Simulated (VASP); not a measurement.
# LaTe (Fm-3m) in VASP: notebook

LaTe is run at these levels: PBEsol; tasks: relaxation of cell and atoms.

Everything below comes from runs of VASP 6.6.1. Logs are shortened: lines on timing, memory, paths and dates and some standing lists are left out, and cuts for length are marked.

## (1) The cell of the first run

Symmetry: Fm-3m, No. 225, cubic system. The conventional cell has a = 6.392 Å, b = 6.392 Å, c = 6.392 Å, α = 90.00°, β = 90.00°, γ = 90.00°. Within 4.2 Å of La (site symmetry m-3m) lie 6 Te at 3.20 Å. Te (site symmetry m-3m) has 6 La at 3.20 Å within 4.2 Å.

## (2) Relaxation of cell and atoms, PBEsol, target pressure 5 GPa, at which the enthalpy is minimised

Contents of INCAR:

```
SYSTEM = LaTe
  PREC = Accurate
  ENCUT = 600
  EDIFF = 1E-7
  ISMEAR = -1
  SIGMA = 0.05
  LREAL = .False.
  LASPH = .True.
  NELM = 100
  ALGO = Normal
  ISIF = 3
  LWAVE = .False.
  LCHARG = .False.
  GGA = PS
  IBRION = 2
  NSW = 100
  EDIFFG = -0.002
  PSTRESS = 50.0
```

Contents of KPOINTS:

```
regular mesh
0
Gamma
  12 12 12
  0 0 0
```

Contents of POSCAR:

```
LaTe
1.0
    0.0000000000      3.1958046680      3.1958046680
    3.1958046680      0.0000000000      3.1958046680
    3.1958046680      3.1958046680      0.0000000000
La Te
1 1
Direct
    0.0000000000      0.0000000000      0.0000000000
    0.5000000000      0.5000000000      0.5000000000
```

Potentials or basis: VASP PAW PBE potentials, release 64 (La, Te).

Started as:

```
> cat potpaw_PBE.64/La/POTCAR potpaw_PBE.64/Te/POTCAR > POTCAR
> mpirun -np 1 vasp_std > vasp.out
```

OUTCAR:

```text
SYSTEM = LaTe
   PREC = Accurate
   ENCUT = 600
   EDIFF = 1E-7
   ISMEAR = -1
   LREAL = .False.
   LASPH = .True.
   NELM = 100
   ISIF = 3
   GGA = PS
   IBRION = 2
   NSW = 100
   EDIFFG = -0.002
   PSTRESS = 50.0

 ion  position               nearest neighbor table
   1  0.000  0.000  0.000-   2 3.20   2 3.20   2 3.20   2 3.20   2 3.20   2 3.20
   2  0.500  0.500  0.500-   1 3.20   1 3.20   1 3.20   1 3.20   1 3.20   1 3.20

  LATTYP: Found a face centered cubic cell.
 ALAT       =     6.3916093360

  Lattice vectors:

 A1 = (   0.0000000000,   3.1958046680,   3.1958046680)
 A2 = (   3.1958046680,   0.0000000000,   3.1958046680)
 A3 = (   3.1958046680,   3.1958046680,   0.0000000000)

Analysis of symmetry for initial positions (statically):
=====================================================================
 Subroutine PRICEL returns:
 Original cell was already a primitive cell.

 Routine SETGRP: Setting up the symmetry group for a
 face centered cubic supercell.

 Subroutine GETGRP returns: Found 48 space group operations
 (whereof 48 operations were pure point group operations)
 out of a pool of 48 trial point group operations.

The static configuration has the point symmetry O_h .

Analysis of symmetry for dynamics (positions and initial velocities):
=====================================================================
 Subroutine PRICEL returns:
 Original cell was already a primitive cell.

 Routine SETGRP: Setting up the symmetry group for a
 face centered cubic supercell.

 Subroutine GETGRP returns: Found 48 space group operations
 (whereof 48 operations were pure point group operations)
 out of a pool of 48 trial point group operations.

The dynamic configuration has the point symmetry O_h .

 Subroutine INISYM returns: Found 48 space group operations
 (whereof 48 operations are pure point group operations),
 and found     1 'primitive' translations

----------------------------------------------------------------------------------------

                                     Primitive cell

  volume of cell :      65.2786

  direct lattice vectors                    reciprocal lattice vectors
     0.000000000  3.195804668  3.195804668    -0.156455119  0.156455119  0.156455119
     3.195804668  0.000000000  3.195804668     0.156455119 -0.156455119  0.156455119
     3.195804668  3.195804668  0.000000000     0.156455119  0.156455119 -0.156455119

  length of vectors
     4.519550304  4.519550304  4.519550304     0.270988215  0.270988215  0.270988215

  position of ions in fractional coordinates (direct lattice)
     0.000000000  0.000000000  0.000000000
     0.500000000  0.500000000  0.500000000

  ion indices of the primitive-cell ions
   primitive index   ion index
                 1           1
                 2           2

----------------------------------------------------------------------------------------

 KPOINTS: regular mesh

Automatic generation of k-mesh.
 Grid dimensions read from file:
 generate k-points for:   12   12   12

 Generating k-lattice:

  Cartesian coordinates                     Fractional coordinates (reciprocal lattice)
    -0.013037927  0.013037927  0.013037927     0.083333333  0.000000000  0.000000000
     0.013037927 -0.013037927  0.013037927     0.000000000  0.083333333  0.000000000
     0.013037927  0.013037927 -0.013037927     0.000000000  0.000000000  0.083333333

  Length of vectors
     0.022582351  0.022582351  0.022582351

  Shift w.r.t. Gamma in fractional coordinates (k-lattice)
     0.000000000  0.000000000  0.000000000

 Subroutine IBZKPT returns following result:
 ===========================================

 Found     72 irreducible k-points:

 Following reciprocal coordinates:
            Coordinates               Weight
  0.000000  0.000000  0.000000      1.000000
  0.083333  0.000000  0.000000      8.000000
  0.166667  0.000000  0.000000      8.000000
  0.250000  0.000000  0.000000      8.000000
  0.333333  0.000000  0.000000      8.000000
  0.416667  0.000000  0.000000      8.000000
[... 16 lines left out ...]
  0.500000  0.166667  0.000000     24.000000
 -0.416667  0.166667  0.000000     24.000000
 [... further k-points ...]
   k-points           NKPTS =     72   k-points in BZ     NKDIM =     72   number of bands    NBANDS=     12
   number of dos      NEDOS =    301   number of ions     NIONS =      2
   total plane-waves  NPLWV =  46656
   dimension x,y,z NGX =    36 NGY =   36 NGZ =   36
   dimension x,y,z NGXF=    72 NGYF=   72 NGZF=   72
   ions per type =               1   1
   NGX,Y,Z   is equivalent  to a cutoff of  13.24, 13.24, 13.24 a.u.
   NGXF,Y,Z  is equivalent  to a cutoff of  26.48, 26.48, 26.48 a.u.
 SYSTEM =  LaTe
   PREC   = accura    normal or accurate (medium, high low for compatibility)
   ISTART =      0    job   : 0-new  1-cont  2-samecut
   ICHARG =      2    charge: 1-file 2-atom 10-const
   ISPIN  =      1    spin polarized calculation?
   LNONCOLLINEAR =      F non collinear calculations
   LSORBIT =      F    spin-orbit coupling
   LASPH  =      T    aspherical Exc in radial PAW
   ENCUT  =  600.0 eV  44.10 Ry    6.64 a.u.   9.03  9.03  9.03*2*pi/ulx,y,z
   NELM   =    100;   NELMIN=  2; NELMDL= -5     # of ELM steps
   EDIFF  = 0.1E-06   stopping-criterion for ELM
   LREAL  =      F    real-space projection
   EDIFFG = -.2E-02   stopping-criterion for IOM
   NSW    =    100    number of steps for IOM
   IBRION =      2    ionic relax: 0-MD 1-quasi-New 2-CG
   NFREE  =      1    steps in history (QN), initial steepest desc. (CG)
   ISIF   =      3    stress and relaxation
   ISYM   =      2    0-nonsym 1-usesym 2-fastsym
   POTIM  = 0.5000    time-step for ionic-motion
   TEBEG  =    0.0;   TEEND  =   0.0 temperature during run
   PSTRESS=   50.0 pullay stress
   NELECT =      17.0000    total number of electrons
   NUPDOWN=      -1.0000    fix difference up-down
   EMIN   =  10.00;   EMAX   =-10.00  energy-range for DOS
   EFERMI =   0.00;   METHOD = LEGACY
   ISMEAR =    -1;   SIGMA  =   0.05  broadening in eV -4-tet -1-fermi 0-gaus
   EFERMI_NEDOS =   21; number of points for ismear=-14 and -15
   IALGO  =     38    algorithm
   IMIX   =      4    mixing-type and parameters
     AMIX     =   0.40;   BMIX     =  1.00
     AMIX_MAG =   1.60;   BMIX_MAG =  1.00
  volume/ion in A,a.u.               =      32.64       220.26
  Fermi-wavevector in a.u.,A,eV,Ry     =   1.045444  1.975603 14.870540  1.092954
  Thomas-Fermi vector in A             =   2.180240
   LORBIT       =      0    0 simple, 1 ext, 2 COOP (PROOUT), +10 PAW based schemes
   GGA     = PS    functional components
   LHFCALC =     F    Hartree Fock is set to
   AEXX    =    0.0000 exact exchange contribution
   IVDW    =     0    specifies the selected vdW correction
   LEPSILON=     F    determine dielectric tensor
   LRPA    =     F    only Hartree local field effects (RPA)
 conjugate gradient relaxation of ions
 non-spin polarized calculation
  energy-cutoff  :      600.00
  volume of cell :       65.28
 maximum number of plane-waves:      2200
   NGX = 17   NGY = 17   NGZ = 17

--------------------------------------- Ionic step        1  -------------------------------------------

 number of electron      16.9999999 magnetization

 Free energy of the ion-electron system (eV)
  ---------------------------------------------------
  ext. energy  EPLUGINS =         0.00000000
  ---------------------------------------------------
  free energy    TOTEN  =       -12.08059009 eV

  energy without entropy =      -12.07079147  energy(sigma->0) =      -12.07569078

 E-fermi :   8.4208     XC(G=0):  -9.7713

 val. band max:        8.4048947660   @ k =   0.0833   0.0000   0.0000
 cond. band min:       8.4460754713   @ k =  -0.1667   0.2500   0.0833
 fundamental gap:      0.0411807053
 Fermi energy:         8.4208401652

 k-point     1 :       0.0000    0.0000    0.0000
  band No.  band energies     occupation
      1     -24.9398      2.00000
      2      -8.6080      2.00000
      3      -8.6080      2.00000
      4      -8.6080      2.00000
      5      -3.9390      2.00000
      6       6.1473      2.00000
      7       6.1473      2.00000
      8       6.1473      2.00000
      9       8.3789      1.39619
     10       8.3789      1.39619
     11       8.3789      1.39619
     12       9.0737      0.00000
[... 857 lines left out ...]
  FREE ENERGIE OF THE ION-ELECTRON SYSTEM (eV)
  ---------------------------------------------------
  free  energy   TOTEN  =       -12.0166765794 eV

  energy  without entropy=      -12.0079498738  energy(sigma->0) =      -12.01231323

  enthalpy is  TOTEN    =       -10.1174911450 eV   P V=        1.8991854344

--------------------------------------- Ionic step        5  -------------------------------------------

 number of electron      17.0000001 magnetization

 Free energy of the ion-electron system (eV)
  ---------------------------------------------------
  ext. energy  EPLUGINS =         0.00000000
  ---------------------------------------------------
  free energy    TOTEN  =       -12.01717303 eV

  energy without entropy =      -12.00844266  energy(sigma->0) =      -12.01280785

 E-fermi :   9.1264     XC(G=0): -10.0745

 val. band max:        9.0936562191   @ k =   0.0833   0.0000   0.0000
 cond. band min:       9.1553766130   @ k =  -0.1667   0.2500   0.0833
 fundamental gap:      0.0617203939
 Fermi energy:         9.1264192332

 k-point     1 :       0.0000    0.0000    0.0000
  band No.  band energies     occupation
      1     -24.0065      2.00000
      2      -7.6962      2.00000
      3      -7.6962      2.00000
      4      -7.6962      2.00000
      5      -3.3647      2.00000
      6       6.9105      2.00000
      7       6.9105      2.00000
      8       6.9105      2.00000
      9       9.0581      1.59351
     10       9.0581      1.59351
     11       9.0581      1.59351
     12       9.8497      0.00000
[... 367 lines left out ...]
 POSITION                                       TOTAL-FORCE (eV/Angst)
 -----------------------------------------------------------------------------------
      0.00000      0.00000      0.00000         0.000000      0.000000      0.000000
      3.12222      3.12222      3.12222        -0.000000     -0.000000     -0.000000
 -----------------------------------------------------------------------------------
    total drift:                                0.000000      0.000000      0.000000

  FREE ENERGIE OF THE ION-ELECTRON SYSTEM (eV)
  ---------------------------------------------------
  free  energy   TOTEN  =       -12.0171730288 eV

  energy  without entropy=      -12.0084426614  energy(sigma->0) =      -12.01280785

  enthalpy is  TOTEN    =       -10.1174909842 eV   P V=        1.8996820446

 reached required accuracy - stopping structural energy minimisation
```

Run time: 7.9 min. Hardware: 1 thread of Intel Xeon 8259CL, shared host; peak memory 0.3 GiB.

What came out:

```yaml
Free_energy: -12.0172 eV
Relaxed_volume: 30.44 Å³/atom
Relaxed_cell: a = 4.415 Å, b = 4.415 Å, c = 4.415 Å, α = 60.00°, β = 60.00°, γ = 60.00°
Space_group_after_relaxing_to_0.1_Å: Fm-3m (No. 225)
Energy_change_on_relaxing_the_run_minimises_the_enthalpy: +31.7 meV/atom
Ionic_steps: 5
Pressure_after_relaxing: 5.0 GPa
Band_gap_on_the_k_mesh: zero (an odd number of electrons rules out a gap without spin polarisation)
```

The path:
```
step  energy change (eV)  largest force (eV/Å)  pressure (GPa)  volume (Å³)
   1              0.0000                0.0000           -0.07        65.28
   2              0.3320                0.0000           13.27        56.00
   3              0.0613                0.0000            4.89        60.94
   4              0.0639                0.0000            5.01        60.86
   5              0.0634                0.0000            4.99        60.87
```

Final structure:
```
CELL_PARAMETERS angstrom
0.00000 3.12222 3.12222
3.12222 0.00000 3.12222
3.12222 3.12222 0.00000
ATOMIC_POSITIONS crystal
La 0.00000 0.00000 0.00000
Te 0.50000 0.50000 0.50000
```

Caveat: the cell is relaxed towards a set pressure, so the run minimises the enthalpy, not the energy; the PAW data sets were made with another functional, which shifts forces and pressure a little; spin-orbit coupling is left out, which moves the levels of the heavy elements; an odd number of electrons without spin polarisation forces a metal; a magnetic or distorted state may lie lower.

## (3) Relaxation of cell and atoms, PBEsol, collinear spin, zero start, target pressure 5 GPa, at which the enthalpy is minimised

Contents of INCAR:

```
SYSTEM = LaTe
ALGO = Normal
EDIFF = 1E-6
EDIFFG = -0.002
ENCUT = 600
GGA = PS
IBRION = 2
ISIF = 3
ISMEAR = -1
ISPIN = 2
LASPH = .TRUE.
LCHARG = .FALSE.
LMAXMIX = 6
LORBIT = 11
LREAL = .FALSE.
LWAVE = .FALSE.
MAGMOM = 0 0
NELM = 150
NSW = 100
PREC = Accurate
PSTRESS = 50.0
SIGMA = 0.1
```

Contents of KPOINTS:

```
k-points
0
G
  12 12 12
  0 0 0
```

POSCAR is that of step 2.

Potentials or basis: VASP PAW PBE potentials, release 64 (La, Te).

Started as:

```
> cat potpaw_PBE.64/La/POTCAR potpaw_PBE.64/Te/POTCAR > POTCAR
> mpirun -np 1 vasp_std > vasp.out
```

Wall time 14 min (1 thread of Intel Xeon 8259CL, shared host); peak memory 0.36 GiB.

It converged, with:

- Free energy: -12.0317 eV
- Relaxed volume: 30.45 Å³/atom
- Relaxed cell: a = 4.416 Å, b = 4.416 Å, c = 4.416 Å, α = 60.00°, β = 60.00°, γ = 60.00°
- Space group after relaxing (to 0.1 Å): Fm-3m (No. 225)
- Energy change on relaxing (the run minimises the enthalpy): +32.2 meV/atom
- Ionic steps: 4
- Pressure after relaxing: 5.0 GPa
- Net moment: 0.00 μB per cell
- Valence electrons inside the program's atomic spheres: La 8.62; Te 3.54

The path:
```csv
step,energy change (eV),largest force (eV/Å),pressure (GPa),volume (Å³)
1,0.0000,0.0000,-0.01,65.28
2,0.3267,0.0000,13.12,56.11
3,0.0618,0.0000,4.90,60.98
4,0.0644,0.0000,5.00,60.89
```

Final structure:
```cif
data_structure
_symmetry_space_group_name_H-M 'P 1'
_symmetry_Int_Tables_number 1
_cell_length_a 4.4160
_cell_length_b 4.4160
_cell_length_c 4.4160
_cell_angle_alpha 60.000
_cell_angle_beta 60.000
_cell_angle_gamma 60.000
_cell_volume 60.89
loop_
_atom_site_label
_atom_site_type_symbol
_atom_site_fract_x
_atom_site_fract_y
_atom_site_fract_z
_atom_site_occupancy
La1 La 0.00000 0.00000 0.00000 1
Te1 Te 0.50000 0.50000 0.50000 1
```

Levels at points of the mesh, in eV from the Fermi level:
Spin up:
| k point | band 7 | band 8 | band 9 | band 10 | band 11 | band 12 |
| --- | --- | --- | --- | --- | --- | --- |
| (0.00, 0.00, 0.00) | -2.20 | -2.20 | -0.05 | -0.05 | -0.05 | 0.74 |
| (0.50, 0.00, 0.00) | -4.04 | -4.04 | 1.00 | 1.51 | 1.51 | 1.82 |
| (0.50, 0.50, 0.00) | -2.58 | -2.58 | -1.83 | 1.65 | 1.66 | 1.76 |
Spin down:
| k point | band 5 | band 6 | band 7 | band 8 | band 9 | band 10 | band 11 | band 12 |
| --- | --- | --- | --- | --- | --- | --- | --- | --- |
| (0.00, 0.00, 0.00) | -12.48 | -2.20 | -2.20 | -2.20 | -0.05 | -0.05 | -0.05 | 0.74 |
| (0.50, 0.00, 0.00) | -11.01 | -5.46 | -4.04 | -4.04 | 1.00 | 1.51 | 1.51 | 1.82 |
| (0.50, 0.50, 0.00) | -12.11 | -3.52 | -2.58 | -2.58 | -1.83 | 1.65 | 1.66 | 1.76 |

Caveat: the cell is relaxed towards a set pressure, so the run minimises the enthalpy, not the energy; no moment was typed at the start, so none could form; the PAW data sets were made with another functional, which shifts forces and pressure a little; spin-orbit coupling is left out, which moves the levels of the heavy elements.

The gap in the log of VASP goes by the Fermi energy; the results here count the filled bands.